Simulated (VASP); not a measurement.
# LiPb (Pm-3m) in VASP: notebook

The runs below take LiPb through single point, with PBEsol.

Everything below comes from runs of VASP 6.6.1. Logs are shortened: lines on timing, memory, paths and dates and some standing lists are left out, and cuts for length are marked.

### Step 1. Starting point

It takes space group Pm-3m (No. 221, cubic). The conventional cell has a = 3.425 Å, b = 3.425 Å, c = 3.425 Å, α = 90.00°, β = 90.00°, γ = 90.00°. Li (site symmetry m-3m) is surrounded by 8 Pb at 2.97 Å. Pb (site symmetry m-3m) has 8 Li at 2.97 Å as nearest neighbours.

### Step 2. Single point, PBEsol

Input file INCAR:

```
PREC     = Accurate       # precision mode
ENCUT    = 520            # plane-wave cutoff, eV
EDIFF    = 1E-6           # SCF threshold, eV
ISMEAR   = -1             # smearing method
SIGMA    = 0.05           # smearing width, eV
LREAL    = False          # projectors in reciprocal space
LASPH    = True           # aspherical terms in the spheres
NELM     = 60             # most SCF steps
ALGO     = Normal         # electronic algorithm
ISIF     = 2              # what is computed and relaxed
LWAVE    = False          # write WAVECAR
LCHARG   = False          # write CHGCAR
GGA      = PS             # functional
NBANDS   = 16             # bands
```

Input file KPOINTS:

```
Automatic mesh
0
Gamma
  7 7 7
```

Input file POSCAR:

```
LiPb
1.0
    3.4254578459      0.0000000000      0.0000000000
    0.0000000000      3.4254578459      0.0000000000
    0.0000000000      0.0000000000      3.4254578459
Li Pb
1 1
Direct
    0.5000000000      0.5000000000      0.5000000000
    0.0000000000      0.0000000000      0.0000000000
```

Potentials or basis: VASP PAW PBE potentials, release 64 (Li_sv, Pb_d).

On the command line:

```sh
$ cat potpaw_PBE.64/Li_sv/POTCAR potpaw_PBE.64/Pb_d/POTCAR > POTCAR
$ mpirun -np 1 vasp_std > vasp.out
```

OUTCAR:

```text
PREC = Accurate
   ENCUT = 520
   EDIFF = 1E-6
   ISMEAR = -1
   LREAL = False
   LASPH = True
   NELM = 60
   ISIF = 2
   GGA = PS

 ion  position               nearest neighbor table
   1  0.500  0.500  0.500-   2 2.97   2 2.97   2 2.97   2 2.97   2 2.97   2 2.97   2 2.97   2 2.97

   2  0.000  0.000  0.000-   1 2.97   1 2.97   1 2.97   1 2.97   1 2.97   1 2.97   1 2.97   1 2.97

  LATTYP: Found a simple cubic cell.
 ALAT       =     3.4254578459

  Lattice vectors:

 A1 = (   3.4254578459,   0.0000000000,   0.0000000000)
 A2 = (   0.0000000000,   3.4254578459,   0.0000000000)
 A3 = (   0.0000000000,   0.0000000000,   3.4254578459)

Analysis of symmetry for initial positions (statically):
=====================================================================
 Subroutine PRICEL returns:
 Original cell was already a primitive cell.

 Routine SETGRP: Setting up the symmetry group for a
 simple cubic supercell.

 Subroutine GETGRP returns: Found 48 space group operations
 (whereof 48 operations were pure point group operations)
 out of a pool of 48 trial point group operations.

The static configuration has the point symmetry O_h .

Analysis of symmetry for dynamics (positions and initial velocities):
=====================================================================
 Subroutine PRICEL returns:
 Original cell was already a primitive cell.

 Routine SETGRP: Setting up the symmetry group for a
 simple cubic supercell.

 Subroutine GETGRP returns: Found 48 space group operations
 (whereof 48 operations were pure point group operations)
 out of a pool of 48 trial point group operations.

The dynamic configuration has the point symmetry O_h .

 Subroutine INISYM returns: Found 48 space group operations
 (whereof 48 operations are pure point group operations),
 and found     1 'primitive' translations

----------------------------------------------------------------------------------------

                                     Primitive cell

  volume of cell :      40.1935

  direct lattice vectors                    reciprocal lattice vectors
     3.425457846  0.000000000  0.000000000     0.291931778  0.000000000  0.000000000
     0.000000000  3.425457846  0.000000000     0.000000000  0.291931778  0.000000000
     0.000000000  0.000000000  3.425457846     0.000000000  0.000000000  0.291931778

  length of vectors
     3.425457846  3.425457846  3.425457846     0.291931778  0.291931778  0.291931778
[... 75 lines left out ...]
   NELM   =     60;   NELMIN=  2; NELMDL= -5     # of ELM steps
   EDIFF  = 0.1E-05   stopping-criterion for ELM
   LREAL  =      F    real-space projection
   EDIFFG = 0.1E-04   stopping-criterion for IOM
   NSW    =      0    number of steps for IOM
   IBRION =     -1    ionic relax: 0-MD 1-quasi-New 2-CG
   NFREE  =      0    steps in history (QN), initial steepest desc. (CG)
   ISIF   =      2    stress and relaxation
   ISYM   =      2    0-nonsym 1-usesym 2-fastsym
   POTIM  = 0.5000    time-step for ionic-motion
   TEBEG  =    0.0;   TEEND  =   0.0 temperature during run
   PSTRESS=    0.0 pullay stress
   NELECT =      17.0000    total number of electrons
   NUPDOWN=      -1.0000    fix difference up-down
   EMIN   =  10.00;   EMAX   =-10.00  energy-range for DOS
   EFERMI =   0.00;   METHOD = LEGACY
   ISMEAR =    -1;   SIGMA  =   0.05  broadening in eV -4-tet -1-fermi 0-gaus
   EFERMI_NEDOS =   21; number of points for ismear=-14 and -15
   IALGO  =     38    algorithm
   IMIX   =      4    mixing-type and parameters
     AMIX     =   0.40;   BMIX     =  1.00
     AMIX_MAG =   1.60;   BMIX_MAG =  1.00
  volume/ion in A,a.u.               =      20.10       135.62
  Fermi-wavevector in a.u.,A,eV,Ry     =   1.228870  2.322227 20.546441  1.510121
  Thomas-Fermi vector in A             =   2.363779
   LORBIT       =      0    0 simple, 1 ext, 2 COOP (PROOUT), +10 PAW based schemes
   GGA     = PS    functional components
   LHFCALC =     F    Hartree Fock is set to
   AEXX    =    0.0000 exact exchange contribution
   IVDW    =     0    specifies the selected vdW correction
   LEPSILON=     F    determine dielectric tensor
   LRPA    =     F    only Hartree local field effects (RPA)
 non-spin polarized calculation
  energy-cutoff  :      520.00
  volume of cell :       40.19
 maximum number of plane-waves:      1092
 NGX is ok and might be reduce to    28
   NGX = 13   NGY = 13   NGZ = 13

 number of electron      16.9999993 magnetization

 Free energy of the ion-electron system (eV)
  ---------------------------------------------------
  ext. energy  EPLUGINS =         0.00000000
  ---------------------------------------------------
  free energy    TOTEN  =        -6.56225824 eV

  energy without entropy =       -6.56039778  energy(sigma->0) =       -6.56132801

 E-fermi :   6.0933     XC(G=0):  -9.9885

 val. band max:        5.9918633438   @ k =   0.2857   0.2857   0.2857
 cond. band min:       6.4387578343   @ k =   0.4286   0.2857   0.2857
 fundamental gap:      0.4468944905
 Fermi energy:         6.0933343090

 k-point     1 :       0.0000    0.0000    0.0000
  band No.  band energies     occupation
      1     -39.6352      2.00000
      2     -10.6027      2.00000
      3     -10.6027      2.00000
      4     -10.2669      2.00000
      5     -10.2669      2.00000
      6     -10.2669      2.00000
[... 357 lines left out ...]
      3     -10.4885      2.00000
      4     -10.4885      2.00000
      5     -10.1283      2.00000
      6     -10.1283      2.00000
[... 8 lines left out ...]
     15      26.6189      0.00000
     16      26.6189      0.00000

------------------------ aborting loop because EDIFF is reached ----------------------------------------

  FORCE on cell =-STRESS in cart. coord.  units (eV):
  Direction    XX          YY          ZZ          XY          YZ          ZX
  --------------------------------------------------------------------------------------
  -------------------------------------------------------------------------------------
  Total        0.7909051      0.7909051      0.7909051     -0.0000000     -0.0000000      0.0000000
  in kB       31.5267421     31.5267421     31.5267421     -0.0000000     -0.0000000      0.0000000
  external PRESSURE =      31.5267421 kB  Pullay stress =       0.0000000 kB

 VOLUME and BASIS-vectors are now :
 -----------------------------------------------------------------------------
  energy-cutoff  :      520.00
  volume of cell :       40.19
      direct lattice vectors                 reciprocal lattice vectors
     3.425457846  0.000000000  0.000000000     0.291931778  0.000000000  0.000000000
     0.000000000  3.425457846  0.000000000     0.000000000  0.291931778  0.000000000
     0.000000000  0.000000000  3.425457846     0.000000000  0.000000000  0.291931778

 POSITION                                       TOTAL-FORCE (eV/Angst)
 -----------------------------------------------------------------------------------
      1.71273      1.71273      1.71273         0.000000      0.000000      0.000000
      0.00000      0.00000      0.00000         0.000000      0.000000      0.000000
 -----------------------------------------------------------------------------------
    total drift:                               -0.000000      0.000000      0.000000

  FREE ENERGIE OF THE ION-ELECTRON SYSTEM (eV)
  ---------------------------------------------------
  free  energy   TOTEN  =        -6.5622582380 eV

  energy  without entropy=       -6.5603977822  energy(sigma->0) =       -6.56132801
```

OSZICAR:

```text
N       E                     dE             d eps       ncg     rms          rms(c)
DAV:   1     0.132847585426E+03    0.13285E+03   -0.77344E+03   640   0.117E+03
DAV:   2     0.220978914956E+01   -0.13064E+03   -0.12528E+03   720   0.314E+02
DAV:   3    -0.649444872846E+01   -0.87042E+01   -0.86218E+01  1192   0.714E+01
DAV:   4    -0.663322475722E+01   -0.13878E+00   -0.13858E+00   784   0.791E+00
DAV:   5    -0.663863821217E+01   -0.54135E-02   -0.54117E-02  1024   0.156E+00    0.138E+00
DAV:   6    -0.657789795471E+01    0.60740E-01   -0.73368E-02   856   0.434E+00    0.634E-01
DAV:   7    -0.656354838114E+01    0.14350E-01   -0.26316E-02   896   0.226E+00    0.167E-01
DAV:   8    -0.656224854928E+01    0.12998E-02   -0.19547E-03   944   0.571E-01    0.183E-02
DAV:   9    -0.656225998381E+01   -0.11435E-04   -0.18915E-04   888   0.124E-01    0.164E-02
DAV:  10    -0.656225766531E+01    0.23185E-05   -0.70814E-06   984   0.252E-02    0.638E-03
DAV:  11    -0.656225823801E+01   -0.57269E-06   -0.12740E-06   696   0.153E-02
   1 F= -.65622582E+01 E0= -.65613280E+01  d E =-.186046E-02
```

stdout:

```text
POSCAR found type information on POSCAR LiPb
 POSCAR found :  2 types and       2 ions
 scaLAPACK will be used
 -----------------------------------------------------------------------------
|                                                                             |
|                                                                             |
|     You enforced a specific xc type in the INCAR file but a different       |
|     I HOPE YOU KNOW WHAT YOU ARE DOING!                                     |
|                                                                             |
 -----------------------------------------------------------------------------

 LDA part: xc-table for (Slater+PW92), standard interpolation
 POSCAR, INCAR and KPOINTS ok, starting setup
 FFT: planning ... GRIDC
 FFT: planning ... GRID_SOFT
 FFT: planning ... GRID
 WAVECAR not read
 entering main loop
```

Run time: 7.1 s. Hardware: 1 thread of Intel Xeon Platinum 8488C (Sapphire Rapids), shared host; peak memory 0.16 GiB.

What came out:

* Free energy: -6.5623 eV
* Band gap on the k mesh: none (metal or under the smearing width)

Caveat: the cutoff is under 1.25 times the usual one of these potentials, so pressure, stress and relaxed cells hold a basis-set (Pulay) error; the PAW data sets were made with another functional, which shifts forces and pressure a little.

### Step 3. Single point, PBEsol

This run uses another cell than the first one, of 20.97 Å³/atom, 1.043 times its volume.

Input file INCAR:

```
PREC = Accurate ; ENCUT = 520
EDIFF = 1E-7 ; ISMEAR = -1
SIGMA = 0.05 ; LREAL = False
LASPH = True ; NELM = 100
ALGO = Normal ; ISIF = 2
LWAVE = False ; LCHARG = True
GGA = PS ; LELF = True
LVHAR = True ; NBANDS = 16
```

KPOINTS is that of step 2.

Input file POSCAR:

```
LiPb
1.0
    3.4743995703      0.0000000000      0.0000000000
    0.0000000000      3.4743995703      0.0000000000
    0.0000000000      0.0000000000      3.4743995703
Li Pb
1 1
Direct
    0.5000000000      0.5000000000      0.5000000000
    0.0000000000      0.0000000000      0.0000000000
```

Potentials or basis: VASP PAW PBE potentials, release 64 (Li_sv, Pb_d).

On the command line:

```sh
$ cat potpaw_PBE.64/Li_sv/POTCAR potpaw_PBE.64/Pb_d/POTCAR > POTCAR
$ mpirun -np 1 vasp_std > vasp.out
```

Wall time 8.3 s (1 thread of Intel Xeon Platinum 8488C (Sapphire Rapids), shared host); peak memory 0.15 GiB.

It converged, with:

| Item | Value |
| --- | --- |
| Free energy | -6.5868 eV |
| Band gap on the k mesh | none (metal or under the smearing width) |

Levels at points of the mesh, in eV from the Fermi level:
```tsv
k point	band 5	band 6	band 7	band 8	band 9	band 10	band 11	band 12
(0.00, 0.00, 0.00)	-16.31	-16.31	-10.53	2.61	2.61	2.61	6.23	6.87
```

Caveat: the cutoff is under 1.25 times the usual one of these potentials, so pressure, stress and relaxed cells hold a basis-set (Pulay) error; the PAW data sets were made with another functional, which shifts forces and pressure a little.

### Step 4. Single point, PBEsol

This run uses another cell than the first one, of 21.84 Å³/atom, 1.087 times its volume.

Input file INCAR:

```
SYSTEM = LiPb
PREC = Accurate
ENCUT = 520
EDIFF = 1E-6
ISMEAR = -1
SIGMA = 0.05
LREAL = .FALSE.
LASPH = .TRUE.
NELM = 60
ALGO = Normal
ISIF = 2
LWAVE = .FALSE.
LCHARG = .FALSE.
GGA = PS
NBANDS = 16
```

Input file KPOINTS:

```
regular mesh
0
G
  7 7 7
  0 0 0
```

Input file POSCAR:

```
LiPb
1.0
    3.5220000000      0.0000000000      0.0000000000
    0.0000000000      3.5220000000      0.0000000000
    0.0000000000      0.0000000000      3.5220000000
Li Pb
1 1
Direct
    0.5000000000      0.5000000000      0.5000000000
    0.0000000000      0.0000000000      0.0000000000
```

Potentials or basis: VASP PAW PBE potentials, release 64 (Li_sv, Pb_d).

On the command line:

```sh
$ cat potpaw_PBE.64/Li_sv/POTCAR potpaw_PBE.64/Pb_d/POTCAR > POTCAR
$ mpirun -np 1 vasp_std > vasp.out
```

OUTCAR:

```text
SYSTEM = LiPb
   PREC = Accurate
   ENCUT = 520
   EDIFF = 1E-6
   ISMEAR = -1
   LREAL = .FALSE.
   LASPH = .TRUE.
   NELM = 60
   ISIF = 2
   GGA = PS

 ion  position               nearest neighbor table
   1  0.500  0.500  0.500-   2 3.05   2 3.05   2 3.05   2 3.05   2 3.05   2 3.05   2 3.05   2 3.05

   2  0.000  0.000  0.000-   1 3.05   1 3.05   1 3.05   1 3.05   1 3.05   1 3.05   1 3.05   1 3.05

  LATTYP: Found a simple cubic cell.
 ALAT       =     3.5220000000

[... 562 lines left out ...]

------------------------ aborting loop because EDIFF is reached ----------------------------------------

  FORCE on cell =-STRESS in cart. coord.  units (eV):
  Direction    XX          YY          ZZ          XY          YZ          ZX
  --------------------------------------------------------------------------------------
  -------------------------------------------------------------------------------------
  Total       -0.1192892     -0.1192892     -0.1192892      0.0000000      0.0000000      0.0000000
  in kB       -4.3746518     -4.3746518     -4.3746518      0.0000000      0.0000000      0.0000000
  external PRESSURE =      -4.3746518 kB  Pullay stress =       0.0000000 kB

 VOLUME and BASIS-vectors are now :
 -----------------------------------------------------------------------------
  energy-cutoff  :      520.00
  volume of cell :       43.69
      direct lattice vectors                 reciprocal lattice vectors
     3.522000000  0.000000000  0.000000000     0.283929585  0.000000000  0.000000000
     0.000000000  3.522000000  0.000000000     0.000000000  0.283929585  0.000000000
     0.000000000  0.000000000  3.522000000     0.000000000  0.000000000  0.283929585

 POSITION                                       TOTAL-FORCE (eV/Angst)
 -----------------------------------------------------------------------------------
      1.76100      1.76100      1.76100         0.000000      0.000000      0.000000
      0.00000      0.00000      0.00000         0.000000      0.000000      0.000000
 -----------------------------------------------------------------------------------
    total drift:                               -0.000000      0.000000      0.000000

  FREE ENERGIE OF THE ION-ELECTRON SYSTEM (eV)
  ---------------------------------------------------
  free  energy   TOTEN  =        -6.5917576934 eV

  energy  without entropy=       -6.5893677851  energy(sigma->0) =       -6.59056274
```

OSZICAR:

```text
N       E                     dE             d eps       ncg     rms          rms(c)
DAV:   1     0.131553795870E+03    0.13155E+03   -0.78101E+03   640   0.114E+03
DAV:   2     0.210671669971E+01   -0.12945E+03   -0.12488E+03   696   0.305E+02
DAV:   3    -0.646950064006E+01   -0.85762E+01   -0.84959E+01  1200   0.716E+01
DAV:   4    -0.664728403042E+01   -0.17778E+00   -0.17750E+00   848   0.821E+00
DAV:   5    -0.665433093607E+01   -0.70469E-02   -0.70457E-02   992   0.158E+00    0.127E+00
DAV:   6    -0.660429104849E+01    0.50040E-01   -0.62833E-02   864   0.386E+00    0.606E-01
DAV:   7    -0.659276280493E+01    0.11528E-01   -0.22347E-02   872   0.202E+00    0.171E-01
DAV:   8    -0.659175164355E+01    0.10112E-02   -0.16994E-03   976   0.531E-01    0.196E-02
DAV:   9    -0.659175898262E+01   -0.73391E-05   -0.14493E-04   824   0.110E-01    0.150E-02
DAV:  10    -0.659175702998E+01    0.19526E-05   -0.52078E-06   984   0.221E-02    0.591E-03
DAV:  11    -0.659175769343E+01   -0.66345E-06   -0.70274E-07   632   0.105E-02
   1 F= -.65917577E+01 E0= -.65905627E+01  d E =-.238991E-02
```

Run time: 7.3 s. Hardware: 1 thread of Intel Xeon Platinum 8488C (Sapphire Rapids), shared host; peak memory 0.16 GiB.

Results:

```
Free energy            : -6.5918 eV
Band gap on the k mesh : none (metal or under the smearing width)
```

Levels at points of the mesh, in eV from the Fermi level:
| k point | band 4 | band 5 | band 6 | band 7 | band 8 | band 9 | band 10 | band 11 | band 12 | band 13 |
| --- | --- | --- | --- | --- | --- | --- | --- | --- | --- | --- |
| (0.00, 0.00, 0.00) | -16.30 | -16.30 | -16.30 | -10.31 | 2.56 | 2.56 | 2.56 | 5.85 | 6.76 | 6.76 |

Caveat: the cutoff is under 1.25 times the usual one of these potentials, so pressure, stress and relaxed cells hold a basis-set (Pulay) error; the PAW data sets were made with another functional, which shifts forces and pressure a little. The run has no spin-orbit coupling, so splittings on Pb are missing.

### Step 5. Single point, PBEsol

This run uses another cell than the first one, of 22.72 Å³/atom, 1.130 times its volume.

Input file INCAR:

```
SYSTEM = LiPb
PREC = Accurate
ENCUT = 520
EDIFF = 1E-6
ISMEAR = -1
SIGMA = 0.05
LREAL = .False.
LASPH = .True.
NELM = 100
ALGO = Normal
ISIF = 2
LWAVE = .False.
LCHARG = .True.
GGA = PS
LELF = .True.
LVHAR = .True.
NBANDS = 16
```

Input file KPOINTS:

```
Automatic mesh
0
Gamma
  7 7 7
  0 0 0
```

Input file POSCAR:

```
LiPb
1.0
    3.5683474203      0.0000000000      0.0000000000
    0.0000000000      3.5683474203      0.0000000000
    0.0000000000      0.0000000000      3.5683474203
Li Pb
1 1
Direct
    0.5000000000      0.5000000000      0.5000000000
    0.0000000000      0.0000000000      0.0000000000
```

On the command line:

```sh
$ cat potpaw_PBE.64/Li_sv/POTCAR potpaw_PBE.64/Pb_d/POTCAR > POTCAR
$ mpirun -np 1 vasp_std > vasp.out
```

Wall time 8 s (1 thread of Intel Xeon Platinum 8488C (Sapphire Rapids), shared host); peak memory 0.16 GiB.

Results (log left out):

| Quantity | Value |
| --- | --- |
| Free energy | -6.5810 eV |
| Band gap on the k mesh | none (metal or under the smearing width) |

Levels at points of the mesh, in eV from the Fermi level:
| k point | band 5 | band 6 | band 7 | band 8 | band 9 | band 10 | band 11 | band 12 |
| --- | --- | --- | --- | --- | --- | --- | --- | --- |
| (0.00, 0.00, 0.00) | -16.30 | -16.30 | -10.12 | 2.50 | 2.50 | 2.50 | 5.49 | 6.63 |

Caveat: the cutoff is under 1.25 times the usual one of these potentials, so pressure, stress and relaxed cells hold a basis-set (Pulay) error; the PAW data sets were made with another functional, which shifts forces and pressure a little. The run has no spin-orbit coupling, so splittings on Pb are missing.

[end of part 1 of 2]
